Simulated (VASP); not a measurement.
# HgS (F-43m) in VASP: a series of runs

Runs on HgS. Level: PBEsol. Tasks: single point.

Everything below comes from runs of VASP 6.6.1. Logs are shortened: lines on timing, memory, paths and dates and some standing lists are left out, and cuts for length are marked.

### 1 The cell of the first run

It takes space group F-43m (No. 216, cubic). The conventional cell has a = 5.732 Å, b = 5.732 Å, c = 5.732 Å, α = 90.00°, β = 90.00°, γ = 90.00°. Hg (site symmetry -43m) has 4 S at 2.48 Å within 3.3 Å. Within 3.3 Å of S (site symmetry -43m) lie 4 Hg at 2.48 Å.

### 2 Single point, PBEsol

File INCAR:

```
SYSTEM = HgS
PREC = Accurate
ENCUT = 500
EDIFF = 1E-6
ISMEAR = -1
SIGMA = 0.05
LREAL = .FALSE.
LASPH = .TRUE.
NELM = 120
ALGO = Normal
ISIF = 2
LWAVE = .FALSE.
LCHARG = .FALSE.
GGA = PS
NBANDS = 16
GGA_COMPAT = .FALSE.
```

File KPOINTS:

```
regular mesh
0
G
  9 9 9
  0 0 0
```

File POSCAR:

```
HgS
1.0
    0.0000000000      2.8661220162      2.8661220162
    2.8661220162      0.0000000000      2.8661220162
    2.8661220162      2.8661220162      0.0000000000
Hg S
1 1
Direct
    0.0000000000      0.0000000000      0.0000000000
    0.7500000000      0.7500000000      0.7500000000
```

Potentials or basis: VASP PAW PBE potentials, release 64 (Hg, S).

Launch:

```bash
$ cat potpaw_PBE.64/Hg/POTCAR potpaw_PBE.64/S/POTCAR > POTCAR
$ mpirun -np 1 vasp_std > vasp.out
```

OUTCAR:

```text
SYSTEM = HgS
   PREC = Accurate
   ENCUT = 500
   EDIFF = 1E-6
   ISMEAR = -1
   LREAL = .FALSE.
   LASPH = .TRUE.
   NELM = 120
   ISIF = 2
   GGA = PS

 ion  position               nearest neighbor table
   1  0.000  0.000  0.000-   2 2.48   2 2.48   2 2.48   2 2.48
   2  0.750  0.750  0.750-   1 2.48   1 2.48   1 2.48   1 2.48

  LATTYP: Found a face centered cubic cell.
 ALAT       =     5.7322440324

  Lattice vectors:

 A1 = (   0.0000000000,   2.8661220162,   2.8661220162)
 A2 = (   2.8661220162,   0.0000000000,   2.8661220162)
 A3 = (   2.8661220162,   2.8661220162,   0.0000000000)

Analysis of symmetry for initial positions (statically):
=====================================================================
 Subroutine PRICEL returns:
 Original cell was already a primitive cell.

 Routine SETGRP: Setting up the symmetry group for a
 face centered cubic supercell.

 Subroutine GETGRP returns: Found 24 space group operations
 (whereof 24 operations were pure point group operations)
 out of a pool of 48 trial point group operations.

The static configuration has the point symmetry T_d .

Analysis of symmetry for dynamics (positions and initial velocities):
=====================================================================
 Subroutine PRICEL returns:
 Original cell was already a primitive cell.

 Routine SETGRP: Setting up the symmetry group for a
 face centered cubic supercell.

 Subroutine GETGRP returns: Found 24 space group operations
 (whereof 24 operations were pure point group operations)
 out of a pool of 48 trial point group operations.

The dynamic configuration has the point symmetry T_d .

 Subroutine INISYM returns: Found 24 space group operations
 (whereof 24 operations are pure point group operations),
 and found     1 'primitive' translations

----------------------------------------------------------------------------------------

                                     Primitive cell

  volume of cell :      47.0884

  direct lattice vectors                    reciprocal lattice vectors
     0.000000000  2.866122016  2.866122016    -0.174451749  0.174451749  0.174451749
     2.866122016  0.000000000  2.866122016     0.174451749 -0.174451749  0.174451749
     2.866122016  2.866122016  0.000000000     0.174451749  0.174451749 -0.174451749
[... 74 lines left out ...]
 SYSTEM =  HgS
   PREC   = accura    normal or accurate (medium, high low for compatibility)
   ISTART =      0    job   : 0-new  1-cont  2-samecut
   ICHARG =      2    charge: 1-file 2-atom 10-const
   ISPIN  =      1    spin polarized calculation?
   LNONCOLLINEAR =      F non collinear calculations
   LSORBIT =      F    spin-orbit coupling
   LASPH  =      T    aspherical Exc in radial PAW
   ENCUT  =  500.0 eV  36.75 Ry    6.06 a.u.   7.39  7.39  7.39*2*pi/ulx,y,z
   NELM   =    120;   NELMIN=  2; NELMDL= -5     # of ELM steps
   EDIFF  = 0.1E-05   stopping-criterion for ELM
   LREAL  =      F    real-space projection
   EDIFFG = 0.1E-04   stopping-criterion for IOM
   NSW    =      0    number of steps for IOM
   IBRION =     -1    ionic relax: 0-MD 1-quasi-New 2-CG
   NFREE  =      0    steps in history (QN), initial steepest desc. (CG)
   ISIF   =      2    stress and relaxation
   ISYM   =      2    0-nonsym 1-usesym 2-fastsym
   POTIM  = 0.5000    time-step for ionic-motion
   TEBEG  =    0.0;   TEEND  =   0.0 temperature during run
   PSTRESS=    0.0 pullay stress
   NELECT =      18.0000    total number of electrons
   NUPDOWN=      -1.0000    fix difference up-down
   EMIN   =  10.00;   EMAX   =-10.00  energy-range for DOS
   EFERMI =   0.00;   METHOD = LEGACY
   ISMEAR =    -1;   SIGMA  =   0.05  broadening in eV -4-tet -1-fermi 0-gaus
   EFERMI_NEDOS =   21; number of points for ismear=-14 and -15
   IALGO  =     38    algorithm
   IMIX   =      4    mixing-type and parameters
     AMIX     =   0.40;   BMIX     =  1.00
     AMIX_MAG =   1.60;   BMIX_MAG =  1.00
  volume/ion in A,a.u.               =      23.54       158.88
  Fermi-wavevector in a.u.,A,eV,Ry     =   1.188122  2.245225 19.206441  1.411634
  Thomas-Fermi vector in A             =   2.324258
   LORBIT       =      0    0 simple, 1 ext, 2 COOP (PROOUT), +10 PAW based schemes
   GGA     = PS    functional components
   LHFCALC =     F    Hartree Fock is set to
   AEXX    =    0.0000 exact exchange contribution
   IVDW    =     0    specifies the selected vdW correction
   LEPSILON=     F    determine dielectric tensor
   LRPA    =     F    only Hartree local field effects (RPA)
 non-spin polarized calculation
  energy-cutoff  :      500.00
  volume of cell :       47.09
 maximum number of plane-waves:      1243
 NGX is ok and might be reduce to    30
   NGX = 15   NGY = 15   NGZ = 15

 number of electron      18.0000003 magnetization

 Free energy of the ion-electron system (eV)
  ---------------------------------------------------
  ext. energy  EPLUGINS =         0.00000000
  ---------------------------------------------------
  free energy    TOTEN  =        -5.20953655 eV

  energy without entropy =       -5.20907626  energy(sigma->0) =       -5.20930641

 E-fermi :   2.7647     XC(G=0):  -9.8186

 val. band max:        2.7023091676   @ k =   0.0000   0.0000   0.0000
 cond. band min:       3.3947578148   @ k =   0.1111   0.0000   0.0000
 fundamental gap:      0.6924486472
 Fermi energy:         2.7647221677

 k-point     1 :       0.0000    0.0000    0.0000
  band No.  band energies     occupation
      1     -11.1143      2.00000
      2      -4.8603      2.00000
      3      -4.8603      2.00000
      4      -4.8603      2.00000
      5      -3.8050      2.00000
      6      -3.8050      2.00000
[... 433 lines left out ...]
      3      -4.1646      2.00000
      4      -4.1646      2.00000
      5      -3.6196      2.00000
      6      -3.4820      2.00000
[... 8 lines left out ...]
     15      14.1689      0.00000
     16      16.2494      0.00000

 [... further k-points ...]
[... 5 lines left out ...]
  --------------------------------------------------------------------------------------
  -------------------------------------------------------------------------------------
  Total        1.7278456      1.7278456      1.7278456      0.0000000     -0.0000000      0.0000000
  in kB       58.7897329     58.7897329     58.7897329      0.0000000     -0.0000000      0.0000000
  external PRESSURE =      58.7897329 kB  Pullay stress =       0.0000000 kB

 VOLUME and BASIS-vectors are now :
 -----------------------------------------------------------------------------
  energy-cutoff  :      500.00
  volume of cell :       47.09
      direct lattice vectors                 reciprocal lattice vectors
     0.000000000  2.866122016  2.866122016    -0.174451749  0.174451749  0.174451749
     2.866122016  0.000000000  2.866122016     0.174451749 -0.174451749  0.174451749
     2.866122016  2.866122016  0.000000000     0.174451749  0.174451749 -0.174451749

 POSITION                                       TOTAL-FORCE (eV/Angst)
 -----------------------------------------------------------------------------------
      0.00000      0.00000      0.00000        -0.000000     -0.000000     -0.000000
      4.29918      4.29918      4.29918         0.000000      0.000000      0.000000
 -----------------------------------------------------------------------------------
    total drift:                               -0.000000     -0.000000     -0.000000

  FREE ENERGIE OF THE ION-ELECTRON SYSTEM (eV)
  ---------------------------------------------------
  free  energy   TOTEN  =        -5.2095365499 eV

  energy  without entropy=       -5.2090762611  energy(sigma->0) =       -5.20930641
```

Run time: 12 s. Hardware: 1 thread of Intel Xeon 6975P-C (Granite Rapids), shared host; peak memory 0.17 GiB.

What came out:

```
Free energy            : -5.2095 eV
Pressure               : 5.9 GPa
Band gap on the k mesh : zero (filled and empty bands touch)
```

Caveat: the cell stands under pressure; semilocal functionals underestimate gaps, so a narrow gap can read as zero; the PAW data sets were made with another functional, which shifts forces and pressure a little; spin-orbit coupling is left out, which moves the levels of the heavy elements.

### 3 Single point, PBEsol

This run uses another cell than the first one, of 24.55 Å³/atom.

File INCAR:

```
PREC = Accurate
ENCUT = 500
EDIFF = 1E-6
ISMEAR = -1
SIGMA = 0.05
LREAL = F
LASPH = T
NELM = 120
ALGO = Normal
ISIF = 2
LWAVE = F
LCHARG = F
GGA = PS
NBANDS = 16
GGA_COMPAT = F
```

File KPOINTS:

```
Automatic mesh
0
Gamma
  9 9 9
```

File POSCAR:

```
HgS
1.0
    0.0000000000      2.9062128311      2.9062128311
    2.9062128311      0.0000000000      2.9062128311
    2.9062128311      2.9062128311      0.0000000000
Hg S
1 1
Direct
    0.0000000000      0.0000000000      0.0000000000
    0.7500000000      0.7500000000      0.7500000000
```

Potentials or basis: VASP PAW PBE potentials, release 64 (Hg, S).

Launch:

```bash
$ cat potpaw_PBE.64/Hg/POTCAR potpaw_PBE.64/S/POTCAR > POTCAR
$ mpirun -np 1 vasp_std > vasp.out
```

It took 11 s on 1 thread of Intel Xeon 6975P-C (Granite Rapids), shared host; peak memory 0.18 GiB.

It converged, with:

```yaml
Free_energy: -5.2625 eV
Pressure: 2.5 GPa
Band_gap_on_the_k_mesh: zero (filled and empty bands touch)
```

Levels at points of the mesh, in eV from the Fermi level:
| k point | band 5 | band 6 | band 7 | band 8 | band 9 | band 10 | band 11 | band 12 | band 13 | band 14 |
| --- | --- | --- | --- | --- | --- | --- | --- | --- | --- | --- |
| (0.00, 0.00, 0.00) | -6.37 | -6.37 | -0.59 | -0.07 | -0.07 | -0.07 | 5.83 | 5.83 | 5.83 | 9.72 |

Caveat: semilocal functionals underestimate gaps, so a narrow gap can read as zero; the PAW data sets were made with another functional, which shifts forces and pressure a little; spin-orbit coupling is left out, which moves the levels of the heavy elements.
